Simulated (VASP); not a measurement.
# Co3Ir (Pm-3m) in VASP: notebook, part 2 of 2

VASP 6.6.1.

### 3 Single point, r2SCAN, collinear spin, ferromagnetic start

This run uses another cell than the first one, of 11.80 Å³/atom, 1.027 times its volume.

The input, POSCAR:

```
Co3Ir
1.0
    3.6141270406      0.0000000000      0.0000000000
    0.0000000000      3.6141270406      0.0000000000
    0.0000000000      0.0000000000      3.6141270406
Co Ir
3 1
Direct
    0.0000000000      0.5000000000      0.5000000000
    0.5000000000      0.0000000000      0.5000000000
    0.5000000000      0.5000000000      0.0000000000
    0.0000000000      0.0000000000      0.0000000000
```

The input, INCAR.step1:

```
  ALGO = Normal
  EDIFF = 1E-4
  ENCUT = 520
  GGA = PE
  ISMEAR = -1
  ISPIN = 2
  LASPH = True
  LCHARG = False
  LMAXMIX = 4
  LREAL = False
  LWAVE = True
  MAGMOM = 2.5 2.5 2.5 0
  NBANDS = 30
  NELM = 150
  PREC = Accurate
  SIGMA = 0.1
```

The input, INCAR.step2:

```
  ALGO = Normal
  EDIFF = 1E-6
  ENCUT = 520
  ISIF = 2
  ISMEAR = -1
  ISPIN = 2
  ISTART = 1
  LASPH = True
  LCHARG = False
  LMAXMIX = 4
  LMIXTAU = True
  LORBIT = 11
  LREAL = False
  LWAVE = False
  MAGMOM = 2.5 2.5 2.5 0
  METAGGA = R2SCAN
  NBANDS = 30
  NELM = 150
  PREC = Accurate
  SIGMA = 0.1
```

The input, KPOINTS:

```
k-points
0
Gamma
  7 7 7
```

Potentials or basis: VASP PAW PBE potentials, release 64 (Co, Ir).

Command:

```console
$ cat potpaw_PBE.64/Co/POTCAR potpaw_PBE.64/Ir/POTCAR > POTCAR
$ cp INCAR.step1 INCAR
$ mpirun -np 1 vasp_std > vasp.out
$ cp INCAR.step2 INCAR
$ mpirun -np 1 vasp_std > vasp.out
```

OUTCAR:

```text
EDIFF = 1E-6
   ENCUT = 520
   ISIF = 2
   ISMEAR = -1
   ISPIN = 2
   ISTART = 1
   LASPH = True
   LORBIT = 11
   LREAL = False
   METAGGA = R2SCAN
   NELM = 150
   PREC = Accurate

 ion  position               nearest neighbor table
   1  0.000  0.500  0.500-   2 2.56   3 2.56   4 2.56   3 2.56   4 2.56   2 2.56   4 2.56   4 2.56
                             2 2.56   3 2.56   3 2.56   2 2.56
   2  0.500  0.000  0.500-   1 2.56   3 2.56   4 2.56   3 2.56   4 2.56   1 2.56   3 2.56   3 2.56
                             1 2.56   4 2.56   4 2.56   1 2.56
   3  0.500  0.500  0.000-   1 2.56   2 2.56   4 2.56   1 2.56   2 2.56   2 2.56   4 2.56   2 2.56
                             1 2.56   4 2.56   1 2.56   4 2.56
   4  0.000  0.000  0.000-   1 2.56   2 2.56   3 2.56   1 2.56   2 2.56   1 2.56   3 2.56   1 2.56
                             2 2.56   3 2.56   2 2.56   3 2.56

  LATTYP: Found a simple cubic cell.
 ALAT       =     3.6141270406

  Lattice vectors:

 A1 = (   3.6141270406,   0.0000000000,   0.0000000000)
 A2 = (   0.0000000000,   3.6141270406,   0.0000000000)
 A3 = (   0.0000000000,   0.0000000000,   3.6141270406)

Analysis of symmetry for initial positions (statically):
=====================================================================
 Subroutine PRICEL returns:
 Original cell was already a primitive cell.

 Routine SETGRP: Setting up the symmetry group for a
 simple cubic supercell.

 Subroutine GETGRP returns: Found 48 space group operations
 (whereof 48 operations were pure point group operations)
 out of a pool of 48 trial point group operations.

The static configuration has the point symmetry O_h .

Analysis of symmetry for dynamics (positions and initial velocities):
=====================================================================
 Subroutine PRICEL returns:
 Original cell was already a primitive cell.

 Routine SETGRP: Setting up the symmetry group for a
 simple cubic supercell.

 Subroutine GETGRP returns: Found 48 space group operations
 (whereof 48 operations were pure point group operations)
 out of a pool of 48 trial point group operations.

The dynamic configuration has the point symmetry O_h .

Analysis of structural, dynamic, and magnetic symmetry:
=====================================================================
 Subroutine PRICEL returns:
 Original cell was already a primitive cell.

 Routine SETGRP: Setting up the symmetry group for a
 simple cubic supercell.

 Subroutine GETGRP returns: Found 48 space group operations
 (whereof 48 operations were pure point group operations)
 out of a pool of 48 trial point group operations.

The overall configuration has the point symmetry O_h .

 Subroutine INISYM returns: Found 48 space group operations
 (whereof 48 operations are pure point group operations),
 and found     1 'primitive' translations

----------------------------------------------------------------------------------------

                                     Primitive cell

  volume of cell :      47.2074

  direct lattice vectors                    reciprocal lattice vectors
     3.614127041  0.000000000  0.000000000     0.276691989  0.000000000  0.000000000
     0.000000000  3.614127041  0.000000000     0.000000000  0.276691989  0.000000000
     0.000000000  0.000000000  3.614127041     0.000000000  0.000000000  0.276691989

  length of vectors
     3.614127041  3.614127041  3.614127041     0.276691989  0.276691989  0.276691989
[... 81 lines left out ...]
   LREAL  =      F    real-space projection
   EDIFFG = 0.1E-04   stopping-criterion for IOM
   NSW    =      0    number of steps for IOM
   IBRION =     -1    ionic relax: 0-MD 1-quasi-New 2-CG
   NFREE  =      0    steps in history (QN), initial steepest desc. (CG)
   ISIF   =      2    stress and relaxation
   ISYM   =      2    0-nonsym 1-usesym 2-fastsym
   POTIM  = 0.5000    time-step for ionic-motion
   TEBEG  =    0.0;   TEEND  =   0.0 temperature during run
   PSTRESS=    0.0 pullay stress
   NELECT =      36.0000    total number of electrons
   NUPDOWN=      -1.0000    fix difference up-down
   EMIN   =  10.00;   EMAX   =-10.00  energy-range for DOS
   EFERMI =   0.00;   METHOD = LEGACY
   ISMEAR =    -1;   SIGMA  =   0.10  broadening in eV -4-tet -1-fermi 0-gaus
   EFERMI_NEDOS =   21; number of points for ismear=-14 and -15
   IALGO  =     38    algorithm
   IMIX   =      4    mixing-type and parameters
     AMIX     =   0.40;   BMIX     =  1.00
     AMIX_MAG =   1.60;   BMIX_MAG =  1.00
  volume/ion in A,a.u.               =      11.80        79.64
  Fermi-wavevector in a.u.,A,eV,Ry     =   1.495681  2.826427 30.437063  2.237061
  Thomas-Fermi vector in A             =   2.607794
   LORBIT       =     11    0 simple, 1 ext, 2 COOP (PROOUT), +10 PAW based schemes
   METAGGA = R2SCAN    functional components
   LHFCALC =     F    Hartree Fock is set to
   AEXX    =    0.0000 exact exchange contribution
   IVDW    =     0    specifies the selected vdW correction
   LEPSILON=     F    determine dielectric tensor
   LRPA    =     F    only Hartree local field effects (RPA)
 spin polarized calculation
  energy-cutoff  :      520.00
  volume of cell :       47.21
 maximum number of plane-waves:      1309
 NGX is ok and might be reduce to    28
   NGX = 13   NGY = 13   NGZ = 13

 number of electron      36.0000020 magnetization       6.6826656

 Free energy of the ion-electron system (eV)
  ---------------------------------------------------
  ext. energy  EPLUGINS =         0.00000000
  ---------------------------------------------------
  free energy    TOTEN  =       -92.05246815 eV

  energy without entropy =      -91.93953612  energy(sigma->0) =      -91.99600214

 E-fermi :  10.2112     XC(G=0): -14.7730

 val. band max:       10.1748872061   @ k =   0.2857   0.2857   0.1429
 cond. band min:      10.2118864180   @ k =   0.1429   0.0000   0.0000
 fundamental gap:      0.0369992119
 Fermi energy:        10.2112411662

 spin component 1

 k-point     1 :       0.0000    0.0000    0.0000
  band No.  band energies     occupation
      1       0.1071      1.00000
      2       3.1198      1.00000
      3       3.1198      1.00000
      4       4.1660      1.00000
      5       4.2536      1.00000
      6       4.2536      1.00000
[... 649 lines left out ...]
     29      29.3577      0.00000
     30      29.3577      0.00000
 Fermi energy:        10.2112411662

 spin component 2

 k-point     1 :       0.0000    0.0000    0.0000
  band No.  band energies     occupation
      1      -0.1688      1.00000
      2       4.3771      1.00000
      3       4.3772      1.00000
      4       5.4089      1.00000
      5       5.4090      1.00000
      6       5.4090      1.00000
[... 649 lines left out ...]
     29      29.3541      0.00000
     30      29.3541      0.00000

------------------------ aborting loop because EDIFF is reached ----------------------------------------

  FORCE on cell =-STRESS in cart. coord.  units (eV):
  Direction    XX          YY          ZZ          XY          YZ          ZX
  --------------------------------------------------------------------------------------
  -------------------------------------------------------------------------------------
  Total        1.3457380      1.3457380      1.3457380      0.0000000      0.0000000     -0.0000000
  in kB       45.6731400     45.6731400     45.6731400      0.0000000      0.0000000     -0.0000000
  external PRESSURE =      45.6731400 kB  Pullay stress =       0.0000000 kB

 VOLUME and BASIS-vectors are now :
 -----------------------------------------------------------------------------
  energy-cutoff  :      520.00
  volume of cell :       47.21
      direct lattice vectors                 reciprocal lattice vectors
     3.614127041  0.000000000  0.000000000     0.276691989  0.000000000  0.000000000
     0.000000000  3.614127041  0.000000000     0.000000000  0.276691989  0.000000000
     0.000000000  0.000000000  3.614127041     0.000000000  0.000000000  0.276691989

 POSITION                                       TOTAL-FORCE (eV/Angst)
 -----------------------------------------------------------------------------------
      0.00000      1.80706      1.80706         0.000000      0.000000      0.000000
      1.80706      0.00000      1.80706         0.000000      0.000000      0.000000
      1.80706      1.80706      0.00000         0.000000      0.000000      0.000000
      0.00000      0.00000      0.00000         0.000000      0.000000      0.000000
 -----------------------------------------------------------------------------------
    total drift:                                0.000000      0.000000      0.000000

  FREE ENERGIE OF THE ION-ELECTRON SYSTEM (eV)
  ---------------------------------------------------
  free  energy   TOTEN  =       -92.0524681547 eV

  energy  without entropy=      -91.9395361201  energy(sigma->0) =      -91.99600214

 total charge

# of ion       s       p       d       tot
------------------------------------------
    1        0.493   0.565   7.188   8.247
    2        0.493   0.565   7.188   8.247
    3        0.493   0.565   7.188   8.247
    4        0.734   0.699   7.093   8.527
--------------------------------------------------
tot          2.214   2.396  28.658  33.268

 magnetization (x)

# of ion       s       p       d       tot
------------------------------------------
    1        0.005  -0.037   2.056   2.024
    2        0.005  -0.037   2.056   2.024
    3        0.005  -0.037   2.056   2.024
    4       -0.008  -0.079   0.868   0.782
--------------------------------------------------
tot          0.008  -0.190   7.035   6.853
```

Run time: 3.2 min. Hardware: 1 thread of Intel Xeon 6975P-C (Granite Rapids), shared host; peak memory 0.2 GiB.

What came out:

```yaml
Free_energy: -92.0525 eV
Pressure: 4.6 GPa
Net_moment: 6.68 μB per cell
Site_moments: Co +2.02; Ir +0.78 μB
Valence_electrons_inside_the_program's_atomic_spheres: Co 8.25; Ir 8.53
```

Caveat: the PAW data sets were made with another functional, which shifts forces and pressure a little; spin-orbit coupling is left out, which moves the levels of the heavy elements.
